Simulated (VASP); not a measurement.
# TiFe (Pm-3m) in VASP: settings compared, part 2 of 2

VASP 6.6.1. Earlier steps stand in the parts before.

**4. Single point, PBE+D3(BJ), collinear spin, typed start**

The input, INCAR:

```
ALGO = Normal
EDIFF = 1E-6
ENCUT = 520
GGA = PE
ISIF = 2
ISMEAR = 1
ISPIN = 2
IVDW = 12
LASPH = T
LCHARG = F
LMAXMIX = 4
LORBIT = 11
LREAL = F
LWAVE = F
MAGMOM = 0 0.12
NBANDS = 21
NELM = 150
PREC = Accurate
SIGMA = 0.32
```

The input, KPOINTS:

```
k-points
0
Gamma
  5 5 2
```

The input, POSCAR:

```
TiFe
1.0
    2.9760000000      0.0000000000      0.0000000000
    0.0000000000      2.9760000000      0.0000000000
    0.0000000000      0.0000000000      2.9760000000
Ti Fe
1 1
Direct
    0.5000000000      0.5000000000      0.5000000000
    0.0000000000      0.0000000000      0.0000000000
```

Potentials or basis: VASP PAW PBE potentials, release 64 (Ti_sv, Fe).

Started as:

```bash
$ cat potpaw_PBE.64/Ti_sv/POTCAR potpaw_PBE.64/Fe/POTCAR > POTCAR
$ mpirun -np 1 vasp_std > vasp.out
```

OUTCAR:

```text
EDIFF = 1E-6
   ENCUT = 520
   GGA = PE
   ISIF = 2
   ISMEAR = 1
   ISPIN = 2
   IVDW = 12
   LASPH = T
   LORBIT = 11
   LREAL = F
   NELM = 150
   PREC = Accurate
 IVDW          = 12

 ion  position               nearest neighbor table
   1  0.500  0.500  0.500-   2 2.58   2 2.58   2 2.58   2 2.58   2 2.58   2 2.58   2 2.58   2 2.58

   2  0.000  0.000  0.000-   1 2.58   1 2.58   1 2.58   1 2.58   1 2.58   1 2.58   1 2.58   1 2.58

  LATTYP: Found a simple cubic cell.
 ALAT       =     2.9760000000

  Lattice vectors:

 A1 = (   2.9760000000,   0.0000000000,   0.0000000000)
 A2 = (   0.0000000000,   2.9760000000,   0.0000000000)
 A3 = (   0.0000000000,   0.0000000000,   2.9760000000)

Analysis of symmetry for initial positions (statically):
=====================================================================
 Subroutine PRICEL returns:
 Original cell was already a primitive cell.

 Routine SETGRP: Setting up the symmetry group for a
 simple cubic supercell.

 Subroutine GETGRP returns: Found 48 space group operations
 (whereof 48 operations were pure point group operations)
 out of a pool of 48 trial point group operations.

The static configuration has the point symmetry O_h .

Analysis of symmetry for dynamics (positions and initial velocities):
=====================================================================
 Subroutine PRICEL returns:
 Original cell was already a primitive cell.

 Routine SETGRP: Setting up the symmetry group for a
 simple cubic supercell.

 Subroutine GETGRP returns: Found 48 space group operations
 (whereof 48 operations were pure point group operations)
 out of a pool of 48 trial point group operations.

The dynamic configuration has the point symmetry O_h .

[... 158 lines left out ...]
   NGX = 11   NGY = 11   NGZ = 11

 number of electron      19.9999998 magnetization      -0.0002285

 number of electron      19.9999998 magnetization       0.0000158

 Free energy of the ion-electron system (eV)
  ---------------------------------------------------
  ext. energy  EPLUGINS =         0.00000000
  ---------------------------------------------------
  free energy    TOTEN  =       -16.42701485 eV

  energy without entropy =      -16.46306653  energy(sigma->0) =      -16.43903207

 E-fermi :   8.1043     XC(G=0): -12.6313

 val. band max:        7.9752901018   @ k =   0.4000   0.0000   0.0000
 cond. band min:       8.3917479237   @ k =   0.4000   0.4000   0.5000
 fundamental gap:      0.4164578219
 Fermi energy:         8.1043010365

 spin component 1

 k-point     1 :       0.0000    0.0000    0.0000
  band No.  band energies     occupation
      1     -48.6387      1.00000
      2     -24.7325      1.00000
      3     -24.7325      1.00000
      4     -24.7325      1.00000
      5       0.8315      1.00000
      6       4.6294      1.00000
[... 277 lines left out ...]
     20      19.7666      0.00000
     21      20.6133      0.00000
 Fermi energy:         8.1043010365

 spin component 2

 k-point     1 :       0.0000    0.0000    0.0000
  band No.  band energies     occupation
      1     -48.6386      1.00000
      2     -24.7324      1.00000
      3     -24.7324      1.00000
      4     -24.7324      1.00000
      5       0.8316      1.00000
      6       4.6294      1.00000
[... 277 lines left out ...]
     20      19.7667      0.00000
     21      20.6133      0.00000

------------------------ aborting loop because EDIFF is reached ----------------------------------------

 Edisp (eV)   -1.04084

 E8    (eV) :    -0.4835

  FORCE on cell =-STRESS in cart. coord.  units (eV):
  Direction    XX          YY          ZZ          XY          YZ          ZX
  --------------------------------------------------------------------------------------
  -------------------------------------------------------------------------------------
  Total      -1.49597    -1.49597    -1.49597    -0.00000     0.00000    -0.00000
  in kB     -90.93568   -90.93568   -90.93568    -0.00000     0.00000    -0.00000
  external pressure =      -90.94 kB  Pullay stress =        0.00 kB

 VOLUME and BASIS-vectors are now :
 -----------------------------------------------------------------------------
  energy-cutoff  :      520.00
  volume of cell :       26.36
      direct lattice vectors                 reciprocal lattice vectors
     2.976000000  0.000000000  0.000000000     0.336021505  0.000000000  0.000000000
     0.000000000  2.976000000  0.000000000     0.000000000  0.336021505  0.000000000
     0.000000000  0.000000000  2.976000000     0.000000000  0.000000000  0.336021505

 POSITION                                       TOTAL-FORCE (eV/Angst)
 -----------------------------------------------------------------------------------
      1.48800      1.48800      1.48800         0.000000      0.000000      0.000000
      0.00000      0.00000      0.00000         0.000000      0.000000      0.000000
 -----------------------------------------------------------------------------------
    total drift:                                0.000000      0.000000     -0.000000

  FREE ENERGIE OF THE ION-ELECTRON SYSTEM (eV)
  ---------------------------------------------------
  free  energy   TOTEN  =       -17.4678595363 eV

  energy  without entropy=      -17.5039112228  energy(sigma->0) =      -17.47987677

 total charge

# of ion       s       p       d       tot
------------------------------------------
    1        2.256   6.186   1.899  10.341
    2        0.482   0.487   6.358   7.327
--------------------------------------------------
tot          2.738   6.672   8.258  17.668

 magnetization (x)

# of ion       s       p       d       tot
------------------------------------------
    1        0.000   0.000   0.000   0.000
    2        0.000   0.000  -0.000  -0.000
--------------------------------------------------
tot          0.000   0.000  -0.000  -0.000
```

OSZICAR:

```text
N       E                     dE             d eps       ncg     rms          rms(c)
DAV:   1     0.174062847293E+03    0.17406E+03   -0.95718E+03  1048   0.119E+03
DAV:   2    -0.387380162365E+01   -0.17794E+03   -0.16898E+03  1013   0.309E+02
DAV:   3    -0.182587417107E+02   -0.14385E+02   -0.13992E+02  1514   0.851E+01
DAV:   4    -0.188978093752E+02   -0.63907E+00   -0.63723E+00  1227   0.138E+01
DAV:   5    -0.189161771860E+02   -0.18368E-01   -0.18367E-01  1202   0.223E+00    0.153E+01
DAV:   6    -0.186613195027E+02    0.25486E+00   -0.19903E+01  1153   0.476E+01    0.162E+01
DAV:   7    -0.176194356376E+02    0.10419E+01   -0.24019E+01  1235   0.379E+01    0.146E+01
DAV:   8    -0.164424344563E+02    0.11770E+01   -0.49285E+00  1326   0.177E+01    0.276E+00
DAV:   9    -0.164253195241E+02    0.17115E-01   -0.79317E-02  1167   0.253E+00    0.184E+00
DAV:  10    -0.164269670520E+02   -0.16475E-02   -0.46258E-02  1186   0.194E+00    0.364E-01
DAV:  11    -0.164271321784E+02   -0.16513E-03   -0.24369E-03  1282   0.352E-01    0.162E-01
DAV:  12    -0.164271140104E+02    0.18168E-04   -0.19247E-04  1330   0.903E-02    0.107E-01
DAV:  13    -0.164270348100E+02    0.79200E-04   -0.10939E-04  1156   0.749E-02    0.424E-02
DAV:  14    -0.164270149582E+02    0.19852E-04   -0.28182E-05  1397   0.349E-02    0.109E-02
DAV:  15    -0.164270148460E+02    0.11218E-06   -0.15987E-06   872   0.857E-03
   1 F= -.17467860E+02 E0= -.17479877E+02  d E =0.360517E-01  mag=     0.0001
```

stdout:

```text
POSCAR found type information on POSCAR TiFe
 POSCAR found :  2 types and       2 ions
 scaLAPACK will be used
 LDA part: xc-table for (Slater+PW92), standard interpolation
 -----------------------------------------------------------------------------
|                                                                             |
|           W    W    AA    RRRRR   N    N  II  N    N   GGGG   !!!           |
|           W    W   A  A   R    R  NN   N  II  NN   N  G    G  !!!           |
|           W    W  A    A  R    R  N N  N  II  N N  N  G       !!!           |
|           W WW W  AAAAAA  RRRRR   N  N N  II  N  N N  G  GGG   !            |
|           WW  WW  A    A  R   R   N   NN  II  N   NN  G    G                |
|           W    W  A    A  R    R  N    N  II  N    N   GGGG   !!!           |
|                                                                             |
|     Your reciprocal lattice and k-lattice belong to different lattice       |
|     classes:                                                                |
|                                                                             |
|        The reciprocal lattice is simple cubic,                              |
|        whereas your k-lattice is simple tetragonal.                         |
|                                                                             |
|     Results are often still useful ...                                      |
|                                                                             |
 -----------------------------------------------------------------------------

 POSCAR, INCAR and KPOINTS ok, starting setup
 FFT: planning ... GRIDC
 FFT: planning ... GRID_SOFT
 FFT: planning ... GRID
 WAVECAR not read
 entering main loop
```

Run time: 8 s. Hardware: 1 thread of Intel Xeon 6975P-C (Granite Rapids), shared host; peak memory 0.15 GiB.

What came out:

| Item | Value |
| --- | --- |
| Free energy | -17.4679 eV |
| Pressure | -9.1 GPa |
| Band gap on the k mesh | none (metal or under the smearing width) |
| Net moment | 0.00 μB per cell |
| Valence electrons inside the program's atomic spheres | Ti 10.34; Fe 7.33 |
| Dispersion energy per atom | -0.520 eV |

Levels at points of the mesh, in eV from the Fermi level:
Spin up:
| k point | band 6 | band 7 | band 8 | band 9 | band 10 | band 11 | band 12 | band 13 | band 14 | band 15 |
| --- | --- | --- | --- | --- | --- | --- | --- | --- | --- | --- |
| (0.00, 0.00, 0.00) | -3.47 | -3.47 | -0.85 | -0.85 | -0.85 | 1.40 | 1.40 | 3.26 | 3.26 | 3.26 |
| (0.00, 0.00, 0.50) | -3.40 | -1.89 | -0.92 | -0.92 | -0.44 | -0.32 | 0.96 | 1.05 | 1.05 | 2.62 |
Spin down:
```
           k point  band 8  band 9  band 10  band 11  band 12  band 13
(0.00, 0.00, 0.00)   -0.85   -0.85    -0.85     1.40     1.40     3.26
(0.00, 0.00, 0.50)   -0.92   -0.92    -0.44    -0.32     0.96     1.05
```

Caveat: the k mesh is coarse (spacing up to 1.06 Å⁻¹), so the values aren't converged; pairwise dispersion overbinds metals, which lowers pressure and volume.

**5. Overview**

```tsv
level	potentials or basis	k mesh	smearing	mesh quality	gap on the mesh (eV)	pressure (GPa)	moment (μB)
PBE	VASP PAW PBE potentials, release 64 (Ti_sv, Fe)	6 × 6 × 6	gaussian 0.1 eV	not flagged	none	-3.9	0.05
LDA	VASP PAW LDA potentials, release 64 (Ti_sv, Fe)	6 × 6 × 6	gaussian 0.1 eV	not flagged	none	-16.7	0.01
PBE+D3(BJ)	VASP PAW PBE potentials, release 64 (Ti_sv, Fe)	5 × 5 × 2	methfessel-paxton 0.32 eV	coarse	none	-9.1	0.00
```

Alike in all rows: task single point; spin collinear, typed start; cell as given; cutoff (eV) 520.

Caveats: some runs use coarse meshes; the moment fell far below its start of 4 μB, so a state of higher moment may lie lower in energy (some runs); so large a pressure means that the cell lies far from this level's equilibrium, or that cutoff or potentials fall short (some runs); pairwise dispersion overbinds metals, which lowers pressure and volume (some runs).

Total energies depend on the potentials used, so only differences within one code and one set of settings carry meaning.
